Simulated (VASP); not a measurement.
# CuSiO3 with PBEsol: from relaxation to properties, part 3 of 6

What structure and properties does PBEsol give CuSiO3, and how near are they to the measured ones? The start is a computed cell from the Materials Project.

VASP 6.6.1; PBEsol, no spin polarisation; plane waves and PAW (Si, Cu, O).

Still holding for the runs below: This run has no spin polarisation, although Cu can carry a moment. Oxides and halides of Cu are often magnetic insulators, and a metal at this level, without U or exact exchange, may be an artefact.

So far. Step 3 (Second relaxation): It ends with a largest force of 0.008 eV/Å and a pressure of 0.03 GPa. The volume moved by under 0.01 %: the run met its threshold at the first step. Step 4 (Density, ELF and potential (PBEsol)): In this run the pressure is 0.05 GPa, small enough to go on. The relaxed cell has a, b, c = 8.914, 2.869, 4.695 Å (conventional setting).

## Step 5: Bands along the symmetry lines (PBEsol)

The mesh alone shows little of the dispersion and can miss band extrema, so KPOINTS_OPT adds a path through the symmetry points after the self-consistent cycle.

INCAR

```
SYSTEM = CuSiO3
PREC = Accurate
ENCUT = 520
EDIFF = 1E-06
NELM = 100
ISMEAR = 0
SIGMA = 0.05
LREAL = .FALSE.
ALGO = Normal
GGA = PS
NBANDS = 57
LASPH = .TRUE.
LORBIT = 11
LWAVE = .FALSE.
LCHARG = .FALSE.
KPAR = 8
```

POSCAR

```
CuSiO3
1.0
    8.9139591707      0.0000000000      0.0000000000
    0.0000000000      2.8688644792      0.0000000000
    0.0000000000      0.0000000000      4.6954731614
Si Cu O
2 2 6
Direct
    0.7500000000      0.5000000000      0.8870391530
    0.2500000000      0.5000000000      0.1129608470
    0.5000000000      0.0000000000      0.5000000000
    0.0000000000      0.0000000000      0.5000000000
    0.5967789842      0.5000000000      0.6936744412
    0.4032210158      0.5000000000      0.3063255588
    0.9032210158      0.5000000000      0.6936744412
    0.0967789842      0.5000000000      0.3063255588
    0.2500000000      0.0000000000      0.9310257324
    0.7500000000      0.0000000000      0.0689742676
```

KPOINTS

```
Automatic mesh
0
Gamma
3 8 5
0 0 0
```

KPOINTS_OPT

```
Line mode
12
Line-mode
Reciprocal
  0.00000000   0.00000000   0.00000000 GAMMA
  0.00000000   0.50000000   0.00000000 X

  0.00000000   0.50000000   0.00000000 X
  0.00000000   0.50000000   0.50000000 S

  0.00000000   0.50000000   0.50000000 S
  0.00000000   0.00000000   0.50000000 Y

  0.00000000   0.00000000   0.50000000 Y
  0.00000000   0.00000000   0.00000000 GAMMA

  0.00000000   0.00000000   0.00000000 GAMMA
  0.50000000   0.00000000   0.00000000 Z

  0.50000000   0.00000000   0.00000000 Z
  0.50000000   0.50000000   0.00000000 U

  0.50000000   0.50000000   0.00000000 U
  0.50000000   0.50000000   0.50000000 R

  0.50000000   0.50000000   0.50000000 R
  0.50000000   0.00000000   0.50000000 T

  0.50000000   0.00000000   0.50000000 T
  0.50000000   0.00000000   0.00000000 Z

  0.00000000   0.00000000   0.50000000 Y
  0.50000000   0.00000000   0.50000000 T

  0.50000000   0.50000000   0.00000000 U
  0.00000000   0.50000000   0.00000000 X

  0.00000000   0.50000000   0.50000000 S
  0.50000000   0.50000000   0.50000000 R
```

PAW data sets: Si, Cu and O (PBE family, release 64).

Command:

```sh
$ mpirun -np 8 vasp_std
```

Log:

```text
[... set-up lines as in an earlier step ...]
 entering main loop
       N       E                     dE             d eps       ncg     rms          rms(c)
DAV:   1     0.740748554003E+03    0.74075E+03   -0.28422E+04  3572   0.139E+03
DAV:   2     0.350941296187E+02   -0.70565E+03   -0.61669E+03  3756   0.380E+02
DAV:   3    -0.765240110836E+02   -0.11162E+03   -0.10493E+03  4013   0.156E+02
DAV:   4    -0.819738779242E+02   -0.54499E+01   -0.53550E+01  4608   0.378E+01
DAV:   5    -0.821284842227E+02   -0.15461E+00   -0.15440E+00  4264   0.608E+00    0.265E+01
DAV:   6    -0.737616639586E+02    0.83668E+01   -0.63044E+01  5012   0.968E+01    0.167E+01
DAV:   7    -0.695742482038E+02    0.41874E+01   -0.16099E+01  4661   0.112E+02    0.657E+00
DAV:   8    -0.696204668323E+02   -0.46219E-01   -0.24273E+00  5392   0.955E+00    0.230E+00
DAV:   9    -0.696029213055E+02    0.17546E-01   -0.89938E-02  5440   0.234E+00    0.714E-01
DAV:  10    -0.696041522392E+02   -0.12309E-02   -0.69151E-03  4544   0.746E-01    0.193E-01
DAV:  11    -0.696045435961E+02   -0.39136E-03   -0.48621E-04  4944   0.171E-01    0.994E-02
DAV:  12    -0.696046743194E+02   -0.13072E-03   -0.31189E-04  4720   0.114E-01    0.193E-02
DAV:  13    -0.696046825043E+02   -0.81849E-05   -0.23985E-05  5096   0.437E-02    0.724E-03
DAV:  14    -0.696046842348E+02   -0.17305E-05   -0.90788E-06  4560   0.241E-02    0.374E-03
DAV:  15    -0.696046843865E+02   -0.15173E-06   -0.59247E-07  2944   0.613E-03
   1 F= -.69604684E+02 E0= -.69602171E+02  d E =-.502588E-02
 Start KPOINTS_OPT (optional k-point list driver)
k-point batch [1-30\144]
       N       E                     dE             ncg
DAV:   1     0.171096164683E+05   -0.45473E+05     3623
DAV:   2    -0.262721002387E+04   -0.19737E+05     3668
DAV:   3    -0.599806751580E+04   -0.33709E+04     3978
DAV:   4    -0.616503912372E+04   -0.16697E+03     4424
DAV:   5    -0.616997243667E+04   -0.49333E+01     4232
DAV:   6    -0.617022326829E+04   -0.25083E+00     4584
DAV:   7    -0.617023682967E+04   -0.13561E-01     4536
DAV:   8    -0.617023745536E+04   -0.62569E-03     4672
DAV:   9    -0.617023747444E+04   -0.19084E-04     3200
DAV:  10    -0.617023747500E+04   -0.55766E-06     2704
[...]
k-point batch [121-144\144]
       N       E                     dE             ncg
DAV:   1     0.206768519009E+05   -0.51247E+05     2856
DAV:   2     0.497390244419E+04   -0.15703E+05     2912
DAV:   3     0.232054318409E+04   -0.26534E+04     3157
DAV:   4     0.218824949528E+04   -0.13229E+03     3583
DAV:   5     0.218437891033E+04   -0.38706E+01     3368
DAV:   6     0.218418114588E+04   -0.19776E+00     3688
DAV:   7     0.218417121829E+04   -0.99276E-02     3624
DAV:   8     0.218417081924E+04   -0.39906E-03     3776
DAV:   9     0.218417081033E+04   -0.89048E-05     2480
DAV:  10     0.218417081011E+04   -0.22147E-06     2152
```

It took 84 s on 8 MPI ranks of AMD EPYC 9R45, shared host; peak memory 3.6 GiB; 11 min of CPU time.

From OUTCAR (step 5):

```text
   k-points           NKPTS =     30   k-points in BZ     NKDIM =     30   number of bands    NBANDS=     57

   NELECT =      66.0000    total number of electrons

 E-fermi :   3.8595

 k-point     1 :       0.0000    0.0000    0.0000
  band No.  band energies     occupation
    ...
     28       1.9297      2.00000
     29       2.1717      2.00000
     30       2.2226      2.00000
     31       2.5363      2.00000
     32       2.9951      2.00000
     33       4.2565      0.00000
     34       4.4763      0.00000
     35       6.2968      0.00000
     36       7.7078      0.00000
     37       9.4410      0.00000
    ...

  Total        0.0496836     -0.0107175      0.0389108      0.0000000      0.0000000      0.0000000
  in kB        0.6629241     -0.1430029      0.5191830      0.0000000      0.0000000      0.0000000
  external PRESSURE =       0.3463680 kB  Pullay stress =       0.0000000 kB

 POSITION                                       TOTAL-FORCE (eV/Angst)
 -----------------------------------------------------------------------------------
      6.68547      1.43443      4.16507         0.000000      0.000000     -0.001005
      2.22849      1.43443      0.53040         0.000000      0.000000      0.001005
      4.45698      0.00000      2.34774         0.000000      0.000000      0.000000
      0.00000      0.00000      2.34774         0.000000      0.000000      0.000000
      5.31966      1.43443      3.25713        -0.002250     -0.000000      0.005746
      3.59430      1.43443      1.43834         0.002250      0.000000     -0.005746
      8.05128      1.43443      3.25713         0.002250     -0.000000      0.005746
      0.86268      1.43443      1.43834        -0.002250      0.000000     -0.005746
      2.22849      0.00000      4.37161         0.000000      0.000000     -0.008428
      6.68547      0.00000      0.32387        -0.000000      0.000000      0.008428
 -----------------------------------------------------------------------------------
    total drift:                                0.000000      0.000000      0.000000

  FREE ENERGIE OF THE ION-ELECTRON SYSTEM (eV)
  ---------------------------------------------------
  free  energy   TOTEN  =       -69.6046843865 eV

  energy  without entropy=      -69.5996585077  energy(sigma->0) =      -69.60217145

[... 9 parts as in an earlier step ...]

[... 7 further parts left out ...]
```

This step gave:

```yaml
bands: 57
fermi_energy: 3.860 eV
pressure: 0.03464 GPa
```

The electronic bands at the labelled points (eV, zero at the Fermi level; # counts the bands kept):

| point | #24 | #25 | #26 | #27 | #28 | #29 | #30 | #31 |
| --- | --- | --- | --- | --- | --- | --- | --- | --- |
| Γ | -1.64 | -1.32 | -0.86 | 0.40 | 0.62 | 2.44 | 3.85 | 5.58 |
| 0.45 of the way | -1.51 | -1.33 | -1.21 | -0.17 | 0.16 | 4.22 | 5.27 | 6.03 |
| X | -1.30 | -1.29 | -0.74 | -0.18 | -0.09 | 5.51 | 6.17 | 6.32 |
| 0.45 of the way | -1.37 | -1.33 | -0.81 | -0.18 | -0.08 | 5.51 | 6.46 | 6.59 |
| S | -1.37 | -1.36 | -0.93 | -0.17 | -0.06 | 5.86 | 6.00 | 7.30 |
| 0.45 of the way | -1.49 | -1.26 | -1.20 | -0.25 | 0.08 | 5.83 | 5.96 | 6.91 |
| Y | -1.49 | -1.29 | -0.71 | 0.38 | 0.60 | 4.30 | 4.54 | 5.07 |
| 0.55 of the way | -1.58 | -1.31 | -0.80 | 0.39 | 0.61 | 3.02 | 4.13 | 5.55 |
| Γ | -1.64 | -1.32 | -0.86 | 0.40 | 0.62 | 2.44 | 3.85 | 5.58 |
| 0.55 of the way | -1.63 | -1.25 | -0.95 | 0.44 | 0.58 | 2.69 | 3.66 | 5.13 |
| Z | -1.65 | -1.10 | -1.10 | 0.51 | 0.51 | 3.19 | 3.19 | 5.18 |
| 0.45 of the way | -1.59 | -1.28 | -1.28 | 0.00 | 0.00 | 4.73 | 4.73 | 6.35 |
| U | -1.45 | -0.97 | -0.97 | -0.15 | -0.15 | 5.88 | 5.88 | 6.32 |
| 0.45 of the way | -1.45 | -1.01 | -1.01 | -0.14 | -0.14 | 6.04 | 6.04 | 6.62 |
| R | -1.43 | -1.08 | -1.08 | -0.13 | -0.13 | 6.46 | 6.46 | 6.68 |
| 0.45 of the way | -1.56 | -1.23 | -1.23 | -0.07 | -0.07 | 6.15 | 6.15 | 6.71 |
| T | -1.61 | -0.96 | -0.96 | 0.49 | 0.49 | 4.44 | 4.44 | 5.26 |
| 0.45 of the way | -1.65 | -1.02 | -1.02 | 0.50 | 0.50 | 3.79 | 3.79 | 5.27 |
| Z | -1.65 | -1.10 | -1.10 | 0.51 | 0.51 | 3.19 | 3.19 | 5.18 |
| jump to Y | -1.49 | -1.29 | -0.71 | 0.38 | 0.60 | 4.30 | 4.54 | 5.07 |
| 0.45 of the way | -1.51 | -1.20 | -0.77 | 0.41 | 0.57 | 4.33 | 4.52 | 5.09 |
| T | -1.61 | -0.96 | -0.96 | 0.49 | 0.49 | 4.44 | 4.44 | 5.26 |
| jump to U | -1.45 | -0.97 | -0.97 | -0.15 | -0.15 | 5.88 | 5.88 | 6.32 |
| 0.45 of the way | -1.35 | -1.17 | -0.81 | -0.17 | -0.11 | 5.63 | 6.16 | 6.20 |
| X | -1.30 | -1.29 | -0.74 | -0.18 | -0.09 | 5.51 | 6.17 | 6.32 |
| jump to S | -1.37 | -1.36 | -0.93 | -0.17 | -0.06 | 5.86 | 6.00 | 7.30 |

Of the projections kept (Si, Cu, O), the largest for each band there; the rest of the weight can lie on other orbitals:

```csv
point,#24,#25,#26,#27,#28,#29,#30,#31
Γ,Cu 0.90,Cu 0.87,Cu 0.67,Cu 0.60,Cu 0.59,O 0.48,Si 0.50,Si 0.57
X,Cu 0.78,Cu 0.85,Cu 0.60,Cu 0.73,Cu 0.73,O 0.48,Si 0.51,O 0.39
S,Cu 0.82,Cu 0.88,Cu 0.70,Cu 0.73,Cu 0.72,Cu 0.57,Cu 0.67,Si 0.64
Y,Cu 0.88,Cu 0.83,Cu 0.60,Cu 0.61,Cu 0.59,O 0.59,Si 0.58,O 0.60
Γ,Cu 0.90,Cu 0.87,Cu 0.67,Cu 0.60,Cu 0.59,O 0.48,Si 0.50,Si 0.57
Z,Cu 0.92,Cu 0.77,Cu 0.77,Cu 0.59,Cu 0.59,O 0.54,O 0.54,Si 0.45
```

There is no gap at this level.

Of the bands kept, 2 cross the Fermi level on this path.

## Step 6: Density of states (PBEsol)

A density of states needs more k-points than a total energy; ISMEAR = -5 takes tetrahedra, and LORBIT projects the states on the PAW spheres. The mesh is finer than in the run before.

INCAR: that of step 5 with these lines changed.

```diff
@@ -5,3 +5,3 @@
 NELM = 100
-ISMEAR = 0
+ISMEAR = -5
 SIGMA = 0.05
@@ -16 +16,2 @@
 KPAR = 8
+NEDOS = 2001
```

POSCAR is that of step 5.

KPOINTS

```
Automatic mesh
0
Gamma
4 11 7
0 0 0
```

Command:

```sh
$ mpirun -np 8 vasp_std
```

Log:

```text
[... set-up lines as in an earlier step ...]
 entering main loop
       N       E                     dE             d eps       ncg     rms          rms(c)
DAV:   1     0.749062610540E+03    0.74906E+03   -0.28471E+04  8441   0.139E+03
DAV:   2     0.365383759984E+02   -0.71252E+03   -0.62118E+03  9016   0.382E+02
DAV:   3    -0.764868011586E+02   -0.11303E+03   -0.10630E+03  9645   0.157E+02
DAV:   4    -0.819850719270E+02   -0.54983E+01   -0.54185E+01 11303   0.381E+01
DAV:   5    -0.821222862919E+02   -0.13721E+00   -0.13707E+00 10464   0.576E+00    0.265E+01
DAV:   6    -0.738120601308E+02    0.83102E+01   -0.63695E+01 12034   0.975E+01    0.168E+01
DAV:   7    -0.695673876199E+02    0.42447E+01   -0.16125E+01 11232   0.113E+02    0.658E+00
DAV:   8    -0.696153559686E+02   -0.47968E-01   -0.24485E+00 12984   0.953E+00    0.230E+00
DAV:   9    -0.695975467383E+02    0.17809E-01   -0.87929E-02 12992   0.237E+00    0.719E-01
DAV:  10    -0.695988612855E+02   -0.13145E-02   -0.69621E-03 10919   0.736E-01    0.194E-01
DAV:  11    -0.695992812589E+02   -0.41997E-03   -0.48838E-04 11792   0.171E-01    0.976E-02
DAV:  12    -0.695993989595E+02   -0.11770E-03   -0.29306E-04 11279   0.112E-01    0.192E-02
DAV:  13    -0.695993991015E+02   -0.14197E-06   -0.22469E-05 12464   0.437E-02    0.707E-03
DAV:  14    -0.695994021059E+02   -0.30044E-05   -0.89630E-06 10839   0.232E-02    0.395E-03
DAV:  15    -0.695994023129E+02   -0.20697E-06   -0.60200E-07  7120   0.561E-03
   1 F= -.69599402E+02 E0= -.69599402E+02  d E =0.000000E+00
 -----------------------------------------------------------------------------
|                                                                             |
|           W    W    AA    RRRRR   N    N  II  N    N   GGGG   !!!           |
|           W    W   A  A   R    R  NN   N  II  NN   N  G    G  !!!           |
|           W    W  A    A  R    R  N N  N  II  N N  N  G       !!!           |
|           W WW W  AAAAAA  RRRRR   N  N N  II  N  N N  G  GGG   !            |
|           WW  WW  A    A  R   R   N   NN  II  N   NN  G    G                |
|           W    W  A    A  R    R  N    N  II  N    N   GGGG   !!!           |
|                                                                             |
|     Tetrahedron method does not include variations of the Fermi             |
|     occupations, so forces and stress will be inaccurate. We suggest        |
|     using a different smearing scheme ISMEAR = 1 or 2 for metals in         |
|     relaxations.                                                            |
|                                                                             |
 -----------------------------------------------------------------------------
```

The job ended after 53 s (8 MPI ranks; peak memory 4 GiB; 6.9 min of CPU time).

From OUTCAR (step 6):

```text
   k-points           NKPTS =     72   k-points in BZ     NKDIM =     72   number of bands    NBANDS=     57

   NELECT =      66.0000    total number of electrons

 E-fermi :   3.8421

 k-point     1 :       0.0000    0.0000    0.0000
  band No.  band energies     occupation
    ...
     28       1.9264      2.00000
     29       2.1688      2.00000
     30       2.2199      2.00000
     31       2.5338      2.00000
     32       2.9930      2.00000
     33       4.2548      0.00000
     34       4.4747      0.00000
     35       6.2965      0.00000
     36       7.7073      0.00000
     37       9.4409      0.00000
    ...

  Total        0.0138031     -0.0352027      0.0398870      0.0000000      0.0000000     -0.0000000
  in kB        0.1841739     -0.4697067      0.5322084      0.0000000      0.0000000     -0.0000000
  external PRESSURE =       0.0822252 kB  Pullay stress =       0.0000000 kB

 POSITION                                       TOTAL-FORCE (eV/Angst)
 -----------------------------------------------------------------------------------
      6.68547      1.43443      4.16507        -0.000000      0.000000     -0.008978
      2.22849      1.43443      0.53040         0.000000      0.000000      0.008978
      4.45698      0.00000      2.34774         0.000000      0.000000     -0.000000
      0.00000      0.00000      2.34774         0.000000      0.000000     -0.000000
      5.31966      1.43443      3.25713         0.008172     -0.000000      0.012210
      3.59430      1.43443      1.43834        -0.008172      0.000000     -0.012210
      8.05128      1.43443      3.25713        -0.008172     -0.000000      0.012210
      0.86268      1.43443      1.43834         0.008172      0.000000     -0.012210
      2.22849      0.00000      4.37161         0.000000      0.000000     -0.009223
      6.68547      0.00000      0.32387        -0.000000      0.000000      0.009223
 -----------------------------------------------------------------------------------
    total drift:                                0.000000      0.000000      0.000000

  FREE ENERGIE OF THE ION-ELECTRON SYSTEM (eV)
  ---------------------------------------------------
  free  energy   TOTEN  =       -69.5994023129 eV

  energy  without entropy=      -69.5994023129  energy(sigma->0) =      -69.59940231

[... 7 parts as in an earlier step ...]

[... 9 further parts left out ...]
```

With tetrahedra the forces and stress of a metal are not exact derivatives of the energy.

Numbers from this step:

| Item | Value |
| --- | --- |
| irreducible k-points | 72 |
| free energy (TOTEN) | -69.5994 eV |
| Fermi energy | 3.842 eV |
| pressure | 0.008223 GPa |
| DOS at the Fermi level | 5.581 states/eV/cell |

The density of states has structure finer than the step of the table below, so its rows give means over 0.5 eV, whole bins alone (the curve runs from -12.0 to 6.91 eV). Peaks (eV: height): total -4.45: 13.8, -4.11: 15.6, -1.89: 22.9, -1.63: 22.8; Cu d -1.89: 20.2, -1.63: 18.2, -0.10: 6.85; O p -6.68: 6.26, -4.45: 7.25, -4.11: 8.66, -3.77: 6.82; Cu p -6.76: 0.317, -4.45: 0.302, -4.11: 0.280, 6.83: 0.221; Si p -7.27: 1.08, -6.68: 1.17, -4.11: 0.238, 6.31: 0.367.

States under -12.0 eV and over 6.9 eV are left out. The density of states by energy, zero at the Fermi level; means over each step; 7 of 8 lines; values in states/eV/cell:

```
energy (eV)   total     Cu d      O p     Cu p     Si p     Cu s      O s
      -10.5       0        0        0        0        0        0        0
      -10.0    1.39   0.0187    0.604   0.0187   0.0541  0.00314   0.0439
       -9.5    1.63   0.0283    0.725   0.0197   0.0693   0.0143   0.0561
       -9.0    2.39    0.111     1.07   0.0244   0.0937    0.108   0.0961
       -8.5    1.67    0.101    0.761   0.0143   0.0886   0.0870   0.0641
       -8.0   0.915   0.0675    0.436  0.00629   0.0718   0.0511   0.0239
       -7.5    2.89    0.135     1.46   0.0671    0.356   0.0653   0.0406
       -7.0    6.92    0.446     3.51    0.148    0.706    0.155    0.144
       -6.5    6.90    0.711     3.59    0.121    0.627    0.150   0.0906
       -6.0    3.80    0.485     1.91   0.0649    0.221    0.104   0.0513
       -5.5    4.22    0.657     2.13    0.106   0.0977   0.0791   0.0422
       -5.0    6.63    0.877     3.42    0.154    0.138   0.0569   0.0671
       -4.5    8.53     1.17     4.51    0.172    0.137   0.0448   0.0675
       -4.0    10.2     1.34     5.77    0.192    0.123   0.0527   0.0578
       -3.5    8.38     1.24     4.79    0.176   0.0274   0.0286   0.0163
       -3.0    4.85     1.09     2.55   0.0525  0.00902  0.00240  0.00689
       -2.5    1.29    0.705    0.389  0.00442  0.00424  0.00365  0.00135
       -2.0    12.3     10.7    0.851   0.0537   0.0410   0.0298   0.0155
       -1.5    13.1     10.2     1.47   0.0247   0.0336    0.305   0.0272
       -1.0    5.75     3.54     1.59  0.00980   0.0127  0.00485  0.00561
       -0.5   0.239    0.147   0.0618   1.9e-4  0.00169   9.0e-5  0.00594
        0.0    5.73     3.62     1.32   0.0120   0.0868   5.0e-4    0.199
        0.5    2.12     1.15    0.704  0.00391   0.0119        0   0.0144
        1.0       0        0        0        0        0        0        0
        1.5       0        0        0        0        0        0        0
        2.0       0        0        0        0        0        0        0
        2.5  0.0259  0.00145  0.00104   5.9e-5   2.5e-4  0.00179  0.00534
        3.0   0.224   0.0112   0.0160  0.00133  0.00322   0.0143   0.0436
        3.5   0.437   0.0175   0.0466  0.00457   0.0113   0.0235   0.0762
        4.0   0.839   0.0240    0.107   0.0147   0.0443   0.0309    0.127
        4.5    1.13   0.0306    0.164   0.0201   0.0727   0.0327    0.152
        5.0    1.08   0.0328    0.182   0.0277   0.0644   0.0364    0.120
        5.5    3.13   0.0780    0.479    0.113    0.261    0.161    0.243
        6.0    3.98   0.0893    0.577    0.163    0.294    0.254    0.247
        6.5    3.92   0.0726    0.576    0.150    0.296    0.247    0.186
```

The finer mesh and the other smearing move the Fermi level by -0.02 eV from the 3×8×5 run, a small shift, which tests the Fermi level alone. Of the states within 0.3 eV of the Fermi level, the largest shares in the PAW spheres are Cu d 63 % and O p 23 %. The rest lies in smaller channels or between the spheres.

(Part 3 of 6 ends here.)

[Lines on the potential files, build, host, timing and source positions are cut from VASP's logs without a mark.]

[Logs are printed without paths, hosts, clocks, repeated set-up lines and the standing remarks that a program may print on its own settings, such as how far it seeks lower states.]

[Hosts, paths, dates, database ids (printed as entryN), source tags and the programs' standing remarks are cut or masked in the printed files.]

[A measured line is paired with the nearest computed mode of its activity, which favours agreement.]

[In band tables of VASP the shares of atoms and orbitals are scaled to a sum of 1 inside the atoms' spheres.]
